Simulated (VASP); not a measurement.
# Fe2O3 (Hematite): cell size against the level of theory, part 4 of 4

How close do the usual functionals, with and without dispersion, come to the cell of Fe2O3 (Hematite)? The start is a cell from a database of measured crystal structures.

VASP 6.6.1, plane waves and PAW; the level of theory is named at each step.

Still holding for the runs below: The magnetic state follows from one typed start and may not be the lowest. Experiment finds antiferromagnetic order in this phase (below 260 K, pmc:7729397), so this ferromagnetic run describes another state.

So far. Step 5 (Relaxation with r2SCAN): It ends at 10.31 Å³/atom, +2.2 % from the start, with -0.05 GPa left. The conventional cell has a = 5.091 and c = 13.779 Å. The largest moment is 4.18 μB. Step 6 (Relaxation with PBE + D3(BJ)): It ends at 8.669 Å³/atom, -14.1 % from the start, with 0.10 GPa left. The conventional cell has a = 4.757 and c = 13.270 Å. The largest moment is 0.94 μB. That is far more than a functional's usual error. Against plain PBE, the dispersion term moves a by -0.5 % and c by -0.4 %.

### Step 7. Relaxation with r2SCAN + rVV10

This step: r2SCAN with rVV10, spin-polarised from a ferromagnetic start; plane waves and PAW (Fe, O) (VASP 6.6.1).

LUSE_VDW switches on a nonlocal correlation term for dispersion.

Contents of INCAR:

```
SYSTEM = Fe2O3
PREC = Accurate
ENCUT = 560
EDIFF = 1E-06
NELM = 100
ISMEAR = -1
SIGMA = 0.05
LREAL = .FALSE.
ALGO = Normal
METAGGA = R2SCAN
LUSE_VDW = .TRUE.
IVDW_NL = 2
BPARAM = 11.95
CPARAM = 0.0093
LASPH = .TRUE.
NBANDS = 56
ISPIN = 2
MAGMOM = 3 3 3 3 0 0 0 0 0 0
LMAXMIX = 4
LORBIT = 11
LWAVE = .FALSE.
LCHARG = .FALSE.
KPAR = 8
IBRION = 2
NSW = 60
ISIF = 3
EDIFFG = -0.01
```

Contents of POSCAR:

```
Fe2O3
1.0
    2.5190000000      1.4543453281      4.5906666667
   -2.5190000000      1.4543453281      4.5906666667
    0.0000000000     -2.9086906562      4.5906666667
Fe O
4 6
Direct
    0.3553000000      0.3553000000      0.3553000000
    0.1447000000      0.1447000000      0.1447000000
    0.6447000000      0.6447000000      0.6447000000
    0.8553000000      0.8553000000      0.8553000000
    0.5559000000      0.9441000000      0.2500000000
    0.2500000000      0.5559000000      0.9441000000
    0.9441000000      0.2500000000      0.5559000000
    0.4441000000      0.0559000000      0.7500000000
    0.7500000000      0.4441000000      0.0559000000
    0.0559000000      0.7500000000      0.4441000000
```

Contents of KPOINTS:

```
Automatic mesh
0
Gamma
7 7 7
0 0 0
```

Potentials, in the order of the species: Fe and O (PBE family, release 64).

Started as:

```bash
$ mpirun -np 8 vasp_std
```

What it wrote:

```text
[banner, memory and clock lines left out]
running    8 mpi-ranks, on    1 nodes
[...]
[... a notice as in an earlier step ...]

|                                                                             |
|               ----> ADVICE to this user running VASP <----                  |
|                                                                             |
|     You have switched on vdW-DFT.                                           |
|     This routine was written and supplied by Jiri Klimes. We recommend      |
|     that you carefully read and cite the following publications:            |
|       J. Klimes, D.R. Bowler, A. Michelides                                 |
|          J. Phys.: Cond Matt. 22 022201 (2010)                              |
|       J. Klimes, D.R. Bowler, A. Michelides                                 |
|          Phys. Rev. B. 83, 195131 (2011)                                    |
|     and references therein.                                                 |
[...]
Total rVV10 correction in eV:      1.7887384    75.8711958
Total rVV10 correction in eV:      1.7887384    75.8711958
Total rVV10 correction in eV:      1.7887384    75.8711958
Total rVV10 correction in eV:      1.7887384    75.8711958
Total rVV10 correction in eV:      1.7887384    75.8711958
Total rVV10 correction in eV:      1.7887384    75.8711958
Total rVV10 correction in eV:      1.7887384    75.8711958
   1 F= -.10663786E+03 E0= -.10663614E+03  d E =-.106638E+03  mag=    19.9861
[... from here on, the cycles between the ionic steps are left out ...]
   2 F= -.10663908E+03 E0= -.10663840E+03  d E =-.122340E-02  mag=    19.9955
   3 F= -.10666080E+03 E0= -.10665973E+03  d E =-.229382E-01  mag=    19.9920
   4 F= -.10666329E+03 E0= -.10666217E+03  d E =-.249484E-02  mag=    19.9916
   5 F= -.10666357E+03 E0= -.10666244E+03  d E =-.277059E-02  mag=    19.9915
   6 F= -.10666358E+03 E0= -.10666244E+03  d E =-.278340E-02  mag=    19.9914
   7 F= -.10666358E+03 E0= -.10666245E+03  d E =-.278257E-02  mag=    19.9914
   8 F= -.10666358E+03 E0= -.10666244E+03  d E =-.278027E-02  mag=    19.9914
   9 F= -.10666365E+03 E0= -.10666253E+03  d E =-.719355E-04  mag=    19.9916
  10 F= -.10666369E+03 E0= -.10666258E+03  d E =-.109621E-03  mag=    19.9917
[...]
reached required accuracy - stopping structural energy minimisation
```

The job ended after 43 min (8 MPI ranks of AMD EPYC 7R43, shared host; peak memory 7.2 GiB).

Parts of OUTCAR (step 7):

```text
  Total       -0.0221721     -0.0221721     -0.0384427     -0.0000000      0.0000000     -0.0000000
  in kB       -0.3468704     -0.3468704     -0.6014150     -0.0000000      0.0000000     -0.0000000
  external PRESSURE =      -0.4317186 kB  Pullay stress =       0.0000000 kB

 POSITION                                       TOTAL-FORCE (eV/Angst)
 -----------------------------------------------------------------------------------
      0.00000      0.00000      4.87358         0.000000      0.000000      0.000920
      0.00000      0.00000      1.98956         0.000000      0.000000     -0.000920
      0.00000      0.00000      8.85269         0.000000      0.000000     -0.000920
      0.00000      0.00000     11.73671         0.000000      0.000000      0.000920
     -0.98854      1.46759      8.00699        -0.007656      0.000000      0.000000
     -0.77670     -1.58989      8.00699         0.003828     -0.006630     -0.000000
      1.76523      0.12230      8.00699         0.003828      0.006630     -0.000000
      0.98854     -1.46759      5.71928         0.007656      0.000000     -0.000000
      0.77670      1.58989      5.71928        -0.003828      0.006630     -0.000000
     -1.76523     -0.12230      5.71928        -0.003828     -0.006630     -0.000000
 -----------------------------------------------------------------------------------
    total drift:                                0.000000     -0.000000      0.000000

  FREE ENERGIE OF THE ION-ELECTRON SYSTEM (eV)
  ---------------------------------------------------
  free  energy   TOTEN  =      -106.6636864319 eV

  energy  without entropy=     -106.6614765274  energy(sigma->0) =     -106.66258148

 magnetization (x)
# of ion       s       p       d       tot
------------------------------------------
    1        0.026   0.037   4.120   4.183
    2        0.026   0.037   4.120   4.183
    3        0.026   0.037   4.120   4.183
    4        0.026   0.037   4.120   4.183
    5        0.029   0.414   0.000   0.443
    6        0.029   0.414   0.000   0.443
    7        0.029   0.414   0.000   0.443
    8        0.029   0.414   0.000   0.443
    9        0.029   0.414   0.000   0.443
   10        0.029   0.414   0.000   0.443
--------------------------------------------------
tot          0.278   2.631  16.479  19.389

[... 2 parts as in an earlier step ...]

[... 2 further parts left out ...]
[key lines of the parts left out:]
E-fermi :   3.9422
```

It ends at 10.24 Å³/atom, +1.5 % from the start, with -0.04 GPa left. The conventional cell has a = 5.084 and c = 13.726 Å. The largest moment is 4.18 μB. Against plain r2SCAN, the dispersion term moves a by -0.1 % and c by -0.4 %.

### Step 8. Relaxation with RPBE

This step: RPBE, spin-polarised from a ferromagnetic start; plane waves and PAW (Fe, O) (VASP 6.6.1).

RPBE by itself binds more weakly than PBE and expands cells.

Changes to INCAR since step 7:

```diff
@@ -9,8 +9,3 @@
 ALGO = Normal
-METAGGA = R2SCAN
-LUSE_VDW = .TRUE.
-IVDW_NL = 2
-BPARAM = 11.95
-CPARAM = 0.0093
-LASPH = .TRUE.
+GGA = RP
 NBANDS = 56
@@ -18,2 +13,3 @@
 MAGMOM = 3 3 3 3 0 0 0 0 0 0
+LASPH = .TRUE.
 LMAXMIX = 4
```

POSCAR is that of step 7.

KPOINTS is that of step 7.

Started as:

```bash
$ mpirun -np 8 vasp_std
```

What it wrote:

```text
[... set-up lines as in an earlier step ...]
 entering main loop
       N       E                     dE             d eps       ncg     rms          rms(c)
DAV:   1     0.820385179120E+03    0.82039E+03   -0.31403E+04  9864   0.153E+03
DAV:   2     0.435481293686E+02   -0.77684E+03   -0.69584E+03 10024   0.401E+02
DAV:   3    -0.839686232195E+02   -0.12752E+03   -0.11674E+03 10872   0.177E+02
DAV:   4    -0.905802953410E+02   -0.66117E+01   -0.64897E+01 12064   0.432E+01
[...]
DAV:  18    -0.695079796227E+02   -0.71634E-05   -0.71111E-05 11320   0.591E-02    0.320E-02
DAV:  19    -0.695079750251E+02    0.45976E-05   -0.88152E-06 11032   0.296E-02    0.103E-02
DAV:  20    -0.695079753205E+02   -0.29537E-06   -0.14966E-06  7704   0.145E-02
   1 F= -.69507975E+02 E0= -.69458590E+02  d E =-.695080E+02  mag=    14.6917
[... from here on, the cycles between the ionic steps are left out ...]
   2 F= -.69628799E+02 E0= -.69584309E+02  d E =-.120824E+00  mag=    15.4962
   3 F= -.69637205E+02 E0= -.69593974E+02  d E =-.129230E+00  mag=    15.7014
   4 F= -.69687357E+02 E0= -.69643176E+02  d E =-.501522E-01  mag=    15.0077
   5 F= -.69735905E+02 E0= -.69683760E+02  d E =-.987000E-01  mag=    13.0326
   6 F= -.69794227E+02 E0= -.69745281E+02  d E =-.583217E-01  mag=    11.2929
   7 F= -.69830194E+02 E0= -.69790606E+02  d E =-.942889E-01  mag=     9.2074
   8 F= -.69833983E+02 E0= -.69792614E+02  d E =-.980781E-01  mag=     9.7238
   9 F= -.69858204E+02 E0= -.69825300E+02  d E =-.242209E-01  mag=     8.1286
  10 F= -.69858554E+02 E0= -.69827522E+02  d E =-.245706E-01  mag=     7.9402
  11 F= -.69858738E+02 E0= -.69827057E+02  d E =-.247550E-01  mag=     8.0083
  12 F= -.69873711E+02 E0= -.69843312E+02  d E =-.149731E-01  mag=     7.7379
  13 F= -.69874388E+02 E0= -.69844022E+02  d E =-.156498E-01  mag=     7.6729
  14 F= -.69875918E+02 E0= -.69845001E+02  d E =-.152975E-02  mag=     7.7518
  15 F= -.69876110E+02 E0= -.69844835E+02  d E =-.172221E-02  mag=     7.7983
  16 F= -.69876653E+02 E0= -.69845365E+02  d E =-.542837E-03  mag=     7.7462
  17 F= -.69876797E+02 E0= -.69845450E+02  d E =-.687100E-03  mag=     7.7039
  18 F= -.69876792E+02 E0= -.69845426E+02  d E =-.682167E-03  mag=     7.6940
  19 F= -.69876796E+02 E0= -.69845444E+02  d E =-.685621E-03  mag=     7.6952
  20 F= -.69876796E+02 E0= -.69845449E+02  d E =-.685883E-03  mag=     7.6964
[...]
reached required accuracy - stopping structural energy minimisation
```

Wall time 20 min (8 MPI ranks); peak memory 4.7 GiB; 2.5 h of CPU time.

From OUTCAR (step 8):

```text
  Total        0.0212629      0.0212629     -0.0885002      0.0000000     -0.0000000      0.0000000
  in kB        0.3656877      0.3656877     -1.5220624      0.0000000     -0.0000000      0.0000000
  external PRESSURE =      -0.2635623 kB  Pullay stress =       0.0000000 kB

 POSITION                                       TOTAL-FORCE (eV/Angst)
 -----------------------------------------------------------------------------------
     -0.00000      0.00000      4.79392         0.000000      0.000000     -0.003150
     -0.00000      0.00000      2.17608        -0.000000      0.000000      0.003150
     -0.00000      0.00000      9.14608        -0.000000      0.000000      0.003150
     -0.00000      0.00000     11.76391         0.000000      0.000000     -0.003150
     -0.87850      1.38894      8.13166         0.009423      0.000000     -0.000000
     -0.76361     -1.45527      8.13166        -0.004711      0.008161     -0.000000
      1.64211      0.06633      8.13166        -0.004711     -0.008161     -0.000000
      0.87850     -1.38894      5.80833        -0.009423      0.000000     -0.000000
      0.76361      1.45527      5.80833         0.004711     -0.008161     -0.000000
     -1.64211     -0.06633      5.80833         0.004711      0.008161     -0.000000
 -----------------------------------------------------------------------------------
    total drift:                               -0.000000      0.000000     -0.000000

  FREE ENERGIE OF THE ION-ELECTRON SYSTEM (eV)
  ---------------------------------------------------
  free  energy   TOTEN  =       -69.8767961897 eV

  energy  without entropy=      -69.8141014831  energy(sigma->0) =      -69.84544884

 magnetization (x)
# of ion       s       p       d       tot
------------------------------------------
    1        0.013   0.012   1.825   1.850
    2        0.013   0.012   1.825   1.850
    3        0.013   0.012   1.825   1.850
    4        0.013   0.012   1.825   1.850
    5        0.010   0.018   0.000   0.028
    6        0.010   0.018   0.000   0.028
    7        0.010   0.018   0.000   0.028
    8        0.010   0.018   0.000   0.028
    9        0.010   0.018   0.000   0.028
   10        0.010   0.018   0.000   0.028
--------------------------------------------------
tot          0.114   0.157   7.298   7.570

[... 2 parts as in an earlier step ...]

[... 2 further parts left out ...]
[key lines of the parts left out:]
E-fermi :   5.0940
```

It ends at 9.316 Å³/atom, -7.7 % from the start, with -0.03 GPa left. The conventional cell has a = 4.811 and c = 13.940 Å. The largest moment is 1.85 μB.

### Step 9. The cells as a table

This step: relaxed cells at several levels; plane waves and PAW (VASP 6.6.1).

Derived from the runs above.

Lengths are those of the conventional cell; cost is the wall time of each run, as given at its step, times its ranks, without the set-up around it. Results by level, by row:

| level | volume (Å³/atom) | change from the start (%) | a (Å) | c (Å) | largest site moment (μB) | cost (core minutes) |
| --- | --- | --- | --- | --- | --- | --- |
| LDA | 8.24 | -18.4 | 4.662 | 13.13 | 0.926 | 160 |
| PBEsol | 8.46 | -16.2 | 4.709 | 13.21 | 0.939 | 161 |
| PBE | 8.79 | -12.9 | 4.782 | 13.32 | 0.945 | 132 |
| r2SCAN | 10.31 | 2.2 | 5.091 | 13.78 | 4.182 | 178 |
| PBE + D3(BJ) | 8.67 | -14.1 | 4.757 | 13.27 | 0.941 | 152 |
| r2SCAN + rVV10 | 10.24 | 1.5 | 5.084 | 13.73 | 4.183 | 347 |
| RPBE | 9.32 | -7.7 | 4.811 | 13.94 | 1.85 | 160 |

### Step 10. Outcome

```yaml
volume_lda: 8.237 Å³/atom
volume_pbesol: 8.456 Å³/atom
volume_pbe: 8.792 Å³/atom
volume_r2scan: 10.31 Å³/atom
volume_pbe_d3_bj: 8.669 Å³/atom
volume_r2scan_rvv10: 10.24 Å³/atom
volume_rpbe: 9.316 Å³/atom
```

What this shows: For Fe2O3 (Hematite) the levels give volumes between 8.237 Å³/atom (LDA) and 10.31 Å³/atom (r2SCAN), a spread of 25.2 %, while the cost of the finished runs spans a factor of 2.6. Only c has a measured value here, so the levels are not ranked on the whole cell. The costs hold the number of ionic steps as well as the price of the functional. r2SCAN, r2SCAN + rVV10 and RPBE ended with a moment of the cell far from the others (20.0, 20.0 and 7.7 against about 4.0 μB), so in another magnetic state, which bears on the volume. Adding D3(BJ) to PBE changes the volume by -1.4 % (a by -0.5 % and c by -0.4 %). Adding rVV10 to r2SCAN changes the volume by -0.7 % (a by -0.1 % and c by -0.4 %). Within 0.02 Å all end in space group R-3c; the runs can't lower the symmetry of the start. Only the typed magnetic starts were tried, so the magnetic ground state may differ and with it the other results. Only ferromagnetic starts were used, while the crystal orders antiferromagnetically, so what depends on the order belongs to another state. The largest site moment differs between levels, from 0.93 μB (LDA) to 4.18 μB (r2SCAN + rVV10); larger moments and larger volumes go together in magnets, so the two can't be judged apart. Each is a single relaxation on the plane waves of the start cell, so larger changes of volume carry a basis-set error that was not tested here.

Computed beside measured:

```
              quantity  measured              LDA           PBEsol              PBE           r2SCAN     PBE + D3(BJ)   r2SCAN + rVV10             RPBE
lattice constant c (Å)   13.7438  13.127 (-4.5 %)  13.209 (-3.9 %)  13.321 (-3.1 %)  13.779 (+0.3 %)  13.270 (-3.4 %)  13.726 (-0.1 %)  13.940 (+1.4 %)
```

Measured values from pmc:10304495 (2023).

Verdict: For the lattice constant c, of the levels listed nearest comes r2SCAN + rVV10 (-0.1 %) and farthest LDA (-4.5 %). The runs are ferromagnetic and the sample is antiferromagnetic, so the match is not graded. Zero-point motion and thermal expansion are not in the computed lattice constants.

[Lines on the potential files, build, host, timing and source positions are cut from VASP's logs without a mark.]

[Logs are printed without paths, hosts, clocks, repeated set-up lines and the standing remarks that a program may print on its own settings, such as how far it seeks lower states.]

[Hosts, paths, dates, database ids (printed as entryN), source tags and the programs' standing remarks are cut or masked in the printed files.]

[A measured line is paired with the nearest computed mode of its activity, which favours agreement.]

[In band tables of VASP the shares of atoms and orbitals are scaled to a sum of 1 inside the atoms' spheres.]
